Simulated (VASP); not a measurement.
# Lu2C (Cm) in VASP: single point with PBEsol

Aim: the single point of Lu2C with PBEsol.

Program: VASP 6.6.1. These are calculated values, not measurements. Logs are shortened: lines on timing, memory, paths and dates and some standing lists are left out, and cuts for length are marked.

## Step 1: The cell of the first run

The structure is monoclinic, space group Cm (No. 8). Conventional cell: a = 6.053 Å, b = 3.495 Å, c = 6.176 Å, α = 90.00°, β = 109.07°, γ = 90.00°. Within 2.6 Å of Lu (site symmetry m) lie 3 C at 1.97 to 2.46 Å. Within 3.5 Å of Lu (site symmetry m) lie 3 C at 2.40 to 2.62 Å and 9 Lu at 3.14 to 3.49 Å. Within 2.7 Å of C (site symmetry m) lie 6 Lu at 1.97 to 2.62 Å.

## Step 2: Single point, PBEsol (shortest bond scaled by 0.82)

Contents of INCAR:

```
PREC = Accurate
ENCUT = 520
EDIFF = 1E-7
ISMEAR = -1
SIGMA = 0.05
LREAL = F
LASPH = T
NELM = 100
ALGO = Normal
ISIF = 2
LWAVE = F
LCHARG = F
GGA = PS
NBANDS = 34
```

Contents of KPOINTS:

```
regular mesh
0
Gamma
  10 10 10
```

Contents of POSCAR:

```
Lu2C
1.0
    1.7472529933      1.0087769860      5.8376808670
   -1.7472529933      1.0087769860      5.8376808670
    0.0000000000     -2.0175539720      5.8376808670
Lu C
2 1
Direct
    0.1741527793      0.2641527793      0.2641527793
    0.7591727700      0.7591727700      0.7591727700
    0.5666744507      0.4766744507      0.4766744507
```

Potentials or basis: VASP PAW PBE potentials, release 64 (Lu, C).

Started as:

```console
$ cat potpaw_PBE.64/Lu/POTCAR potpaw_PBE.64/C/POTCAR > POTCAR
$ mpirun -np 1 vasp_std > vasp.out
```

OUTCAR:

```text
PREC = Accurate
   ENCUT = 520
   EDIFF = 1E-7
   ISMEAR = -1
   LREAL = F
   LASPH = T
   NELM = 100
   ISIF = 2
   GGA = PS

 ion  position               nearest neighbor table
   1  0.174  0.264  0.264-   3 1.97   3 2.46   3 2.46   2 3.14   2 3.14   2 3.32
   2  0.759  0.759  0.759-   3 2.40   3 2.40   3 2.62   1 3.14   1 3.14   1 3.32
   3  0.567  0.477  0.477-   1 1.97   2 2.40   2 2.40   1 2.46   1 2.46   2 2.62

  LATTYP: Found a trigonal (rhomboedric) cell.
 ALAT       =     6.1764910698
 COS(alpha) =     0.8399491642

  Lattice vectors:

 A1 = (   1.7472529933,   1.0087769860,   5.8376808670)
 A2 = (  -1.7472529933,   1.0087769860,   5.8376808670)
 A3 = (   0.0000000000,  -2.0175539720,   5.8376808670)

Analysis of symmetry for initial positions (statically):
=====================================================================
 Subroutine PRICEL returns:
 Original cell was already a primitive cell.

 Routine SETGRP: Setting up the symmetry group for a
 trigonal (rhombohedral) supercell.

 Subroutine GETGRP returns: Found  2 space group operations
 (whereof  2 operations were pure point group operations)
 out of a pool of 12 trial point group operations.

The static configuration has the point symmetry C_1h.

Analysis of symmetry for dynamics (positions and initial velocities):
=====================================================================
 Subroutine PRICEL returns:
 Original cell was already a primitive cell.

 Routine SETGRP: Setting up the symmetry group for a
 trigonal (rhombohedral) supercell.

 Subroutine GETGRP returns: Found  2 space group operations
 (whereof  2 operations were pure point group operations)
 out of a pool of 12 trial point group operations.

The dynamic configuration has the point symmetry C_1h.

 Subroutine INISYM returns: Found  2 space group operations
 (whereof  2 operations are pure point group operations),
 and found     1 'primitive' translations

----------------------------------------------------------------------------------------

                                     Primitive cell

  volume of cell :      61.7366

  direct lattice vectors                    reciprocal lattice vectors
     1.747252993  1.008776986  5.837680867     0.286163482  0.165216563  0.057100301
    -1.747252993  1.008776986  5.837680867    -0.286163482  0.165216563  0.057100301
     0.000000000 -2.017553972  5.837680867     0.000000000 -0.330433126  0.057100301

  length of vectors
     6.176491070  6.176491070  6.176491070     0.335330427  0.335330427  0.335330427

  position of ions in fractional coordinates (direct lattice)
     0.174152779  0.264152779  0.264152779
     0.759172770  0.759172770  0.759172770
     0.566674451  0.476674451  0.476674451

  ion indices of the primitive-cell ions
   primitive index   ion index
                 1           1
                 2           2
                 3           3

----------------------------------------------------------------------------------------

 KPOINTS: regular mesh

Automatic generation of k-mesh.
 Grid dimensions read from file:
 generate k-points for:   10   10   10

 Generating k-lattice:

  Cartesian coordinates                     Fractional coordinates (reciprocal lattice)
     0.028616348  0.016521656  0.005710030     0.100000000  0.000000000  0.000000000
    -0.028616348  0.016521656  0.005710030     0.000000000  0.100000000  0.000000000
     0.000000000 -0.033043313  0.005710030     0.000000000  0.000000000  0.100000000

  Length of vectors
     0.033533043  0.033533043  0.033533043

  Shift w.r.t. Gamma in fractional coordinates (k-lattice)
     0.000000000  0.000000000  0.000000000

 Subroutine IBZKPT returns following result:
 ===========================================

 Found    282 irreducible k-points:

 Following reciprocal coordinates:
            Coordinates               Weight
  0.000000  0.000000  0.000000      1.000000
  0.100000  0.000000  0.000000      2.000000
  0.000000  0.100000  0.000000      4.000000
  0.200000  0.000000  0.000000      2.000000
  0.000000  0.200000  0.000000      4.000000
  0.300000  0.000000 -0.000000      2.000000
[... 16 lines left out ...]
  0.500000  0.100000  0.000000      4.000000
  0.000000  0.500000  0.100000      4.000000
 [... further k-points ...]
   k-points           NKPTS =    282   k-points in BZ     NKDIM =    282   number of bands    NBANDS=     34
   number of dos      NEDOS =    301   number of ions     NIONS =      3
   total plane-waves  NPLWV = 110592
   dimension x,y,z NGX =    48 NGY =   48 NGZ =   48
   dimension x,y,z NGXF=    96 NGYF=   96 NGZF=   96
   ions per type =               2   1
   NGX,Y,Z   is equivalent  to a cutoff of  12.92, 12.92, 12.92 a.u.
   NGXF,Y,Z  is equivalent  to a cutoff of  25.84, 25.84, 25.84 a.u.
 SYSTEM =  unknown system
   PREC   = accura    normal or accurate (medium, high low for compatibility)
   ISTART =      0    job   : 0-new  1-cont  2-samecut
   ICHARG =      2    charge: 1-file 2-atom 10-const
   ISPIN  =      1    spin polarized calculation?
   LNONCOLLINEAR =      F non collinear calculations
   LSORBIT =      F    spin-orbit coupling
   LASPH  =      T    aspherical Exc in radial PAW
   ENCUT  =  520.0 eV  38.22 Ry    6.18 a.u.  11.48 11.48 11.48*2*pi/ulx,y,z
   NELM   =    100;   NELMIN=  2; NELMDL= -5     # of ELM steps
   EDIFF  = 0.1E-06   stopping-criterion for ELM
   LREAL  =      F    real-space projection
   EDIFFG = 0.1E-05   stopping-criterion for IOM
   NSW    =      0    number of steps for IOM
   IBRION =     -1    ionic relax: 0-MD 1-quasi-New 2-CG
   NFREE  =      0    steps in history (QN), initial steepest desc. (CG)
   ISIF   =      2    stress and relaxation
   ISYM   =      2    0-nonsym 1-usesym 2-fastsym
   POTIM  = 0.5000    time-step for ionic-motion
   TEBEG  =    0.0;   TEEND  =   0.0 temperature during run
   PSTRESS=    0.0 pullay stress
   NELECT =      54.0000    total number of electrons
   NUPDOWN=      -1.0000    fix difference up-down
   EMIN   =  10.00;   EMAX   =-10.00  energy-range for DOS
   EFERMI =   0.00;   METHOD = LEGACY
   ISMEAR =    -1;   SIGMA  =   0.05  broadening in eV -4-tet -1-fermi 0-gaus
   EFERMI_NEDOS =   21; number of points for ismear=-14 and -15
   IALGO  =     38    algorithm
   IMIX   =      4    mixing-type and parameters
     AMIX     =   0.40;   BMIX     =  1.00
     AMIX_MAG =   1.60;   BMIX_MAG =  1.00
  volume/ion in A,a.u.               =      20.58       138.87
  Fermi-wavevector in a.u.,A,eV,Ry     =   1.565640  2.958631 33.350988  2.451228
  Thomas-Fermi vector in A             =   2.668086
   LORBIT       =      0    0 simple, 1 ext, 2 COOP (PROOUT), +10 PAW based schemes
   GGA     = PS    functional components
   LHFCALC =     F    Hartree Fock is set to
   AEXX    =    0.0000 exact exchange contribution
   IVDW    =     0    specifies the selected vdW correction
   LEPSILON=     F    determine dielectric tensor
   LRPA    =     F    only Hartree local field effects (RPA)
 non-spin polarized calculation
  energy-cutoff  :      520.00
  volume of cell :       61.74
 maximum number of plane-waves:      1707
 NGX is ok and might be reduce to    48
   NGX = 23   NGY = 23   NGZ = 23

 number of electron      53.9999997 magnetization

 Free energy of the ion-electron system (eV)
  ---------------------------------------------------
  ext. energy  EPLUGINS =         0.00000000
  ---------------------------------------------------
  free energy    TOTEN  =       -19.79453676 eV

  energy without entropy =      -19.77552652  energy(sigma->0) =      -19.78503164

 E-fermi :   2.4057     XC(G=0): -11.0456

 val. band max:        2.3994674176   @ k =  -0.3000   0.3000   0.0000
 cond. band min:       2.4058675408   @ k =  -0.2000   0.3000   0.2000
 fundamental gap:      0.0064001232
 Fermi energy:         2.4057381513

 k-point     1 :       0.0000    0.0000    0.0000
  band No.  band energies     occupation
      1     -53.4188      2.00000
      2     -52.7538      2.00000
      3     -24.3067      2.00000
      4     -23.9656      2.00000
      5     -23.9388      2.00000
      6     -23.5227      2.00000
[... 26 lines left out ...]
     33       7.3034      0.00000
     34       8.1418      0.00000

 k-point     2 :       0.1000    0.0000    0.0000
  band No.  band energies     occupation
      1     -53.4171      2.00000
      2     -52.7520      2.00000
      3     -24.2963      2.00000
      4     -24.0028      2.00000
      5     -23.9477      2.00000
      6     -23.5323      2.00000
[... 26 lines left out ...]
     33       7.2559      0.00000
     34       8.4353      0.00000

 k-point     3 :       0.0000    0.1000    0.0000
  band No.  band energies     occupation
      1     -53.4171      2.00000
      2     -52.7521      2.00000
      3     -24.2951      2.00000
      4     -23.9900      2.00000
      5     -23.9640      2.00000
      6     -23.5267      2.00000
[... 26 lines left out ...]
     33       7.6640      0.00000
     34       8.3193      0.00000

 k-point     4 :       0.2000    0.0000    0.0000
  band No.  band energies     occupation
      1     -53.4126      2.00000
      2     -52.7473      2.00000
      3     -24.2711      2.00000
      4     -24.0972      2.00000
      5     -23.9709      2.00000
      6     -23.5780      2.00000
[... 26 lines left out ...]
     33       7.3822      0.00000
     34       8.4740      0.00000

 k-point     5 :       0.0000    0.2000    0.0000
  band No.  band energies     occupation
      1     -53.4124      2.00000
      2     -52.7476      2.00000
      3     -24.2683      2.00000
      4     -24.0829      2.00000
      5     -23.9930      2.00000
      6     -23.5511      2.00000
[... 621 lines left out ...]
 k-point    22 :      -0.1000   -0.4000    0.0000
  band No.  band energies     occupation
      1     -53.4035      2.00000
      2     -52.7390      2.00000
      3     -24.2997      2.00000
      4     -24.1629      2.00000
      5     -24.0579      2.00000
      6     -23.6422      2.00000
[... 26 lines left out ...]
     33       8.0845      0.00000
     34       8.5122      0.00000

 k-point    23 :       0.5000    0.1000    0.0000
  band No.  band energies     occupation
      1     -53.4007      2.00000
      2     -52.7350      2.00000
      3     -24.3328      2.00000
      4     -24.2015      2.00000
      5     -24.0573      2.00000
      6     -23.7555      2.00000
[... 26 lines left out ...]
     33       7.8131      0.00000
     34       8.4312      0.00000

 k-point    24 :       0.0000    0.5000    0.1000
  band No.  band energies     occupation
      1     -53.4004      2.00000
      2     -52.7358      2.00000
      3     -24.3471      2.00000
      4     -24.1569      2.00000
      5     -24.0838      2.00000
      6     -23.7113      2.00000
[... 26 lines left out ...]
     33       8.0643      0.00000
     34       8.3958      0.00000

 [... further k-points ...]

------------------------ aborting loop because EDIFF is reached ----------------------------------------

  FORCE on cell =-STRESS in cart. coord.  units (eV):
  Direction    XX          YY          ZZ          XY          YZ          ZX
  --------------------------------------------------------------------------------------
  -------------------------------------------------------------------------------------
  Total        2.9018043      0.5019918      3.1962359      2.0782986      2.3346933      4.0438078
  in kB       75.3071378     13.0276070     82.9481766     53.9356557     60.5895681    104.9442213
  external PRESSURE =      57.0943071 kB  Pullay stress =       0.0000000 kB

 VOLUME and BASIS-vectors are now :
 -----------------------------------------------------------------------------
  energy-cutoff  :      520.00
  volume of cell :       61.74
      direct lattice vectors                 reciprocal lattice vectors
     1.747252993  1.008776986  5.837680867     0.286163482  0.165216563  0.057100301
    -1.747252993  1.008776986  5.837680867    -0.286163482  0.165216563  0.057100301
     0.000000000 -2.017553972  5.837680867     0.000000000 -0.330433126  0.057100301

 POSITION                                       TOTAL-FORCE (eV/Angst)
 -----------------------------------------------------------------------------------
     -0.15725     -0.09079      4.10073         3.827658      2.209899      3.536899
      0.00000      0.00000     13.29543        -0.171853     -0.099219     -0.559713
      0.15725      0.09079      8.87341        -3.655805     -2.110680     -2.977186
 -----------------------------------------------------------------------------------
    total drift:                               -0.000028     -0.000016     -0.000065

  FREE ENERGIE OF THE ION-ELECTRON SYSTEM (eV)
  ---------------------------------------------------
  free  energy   TOTEN  =       -19.7945367561 eV

  energy  without entropy=      -19.7755265250  energy(sigma->0) =      -19.78503164
```

It took 67 min on 1 thread of Intel Xeon 8259CL, shared host; peak memory 0.73 GiB.

Results:

| Item | Value |
| --- | --- |
| Free energy | -19.7945 eV |
| Pressure | 5.7 GPa |
| Largest force | 5.661 eV/Å |
| Band gap on the k mesh | zero (bands 27 and 28 overlap by 0.44 eV) |

Forces in eV/Å, atoms in the order of the input:
```
Lu   3.828  2.210  3.537
Lu  -0.172 -0.099 -0.560
C   -3.656 -2.111 -2.977
```

Stress tensor (GPa, compression positive):
```
 7.53  5.39 10.49
 5.39  1.30  6.06
10.49  6.06  8.29
```

Levels at points of the mesh, in eV from the Fermi level:
```tsv
k point	band 23	band 24	band 25	band 26	band 27	band 28	band 29	band 30	band 31	band 32
(0.00, 0.00, 0.00)	-3.94	-3.82	-2.18	-1.71	-1.58	1.89	2.28	2.75	4.02	4.48
(0.50, 0.00, 0.00)	-3.96	-3.52	-1.43	-1.32	-0.44	-0.08	0.58	3.89	4.65	4.70
(0.00, 0.50, 0.00)	-3.97	-3.61	-2.05	-1.41	-0.13	-0.02	0.77	3.85	4.25	5.05
(0.50, 0.50, 0.00)	-3.97	-3.81	-2.04	-1.48	-0.22	-0.15	1.53	4.18	4.62	5.87
(0.00, 0.50, 0.50)	-3.96	-3.77	-1.40	-1.35	-0.54	-0.08	1.45	3.54	4.88	5.54
(0.50, 0.50, 0.50)	-3.98	-3.94	-1.65	-1.65	-0.88	1.28	2.21	2.57	3.63	4.06
```

Caveat: the cell differs from its parent crystal (shortest bond scaled by 0.82); the stress differs along the axes, from 1 to 8 GPa; the PAW data sets were made with another functional, which shifts forces and pressure a little; spin-orbit coupling is left out, which moves the levels of the heavy elements.
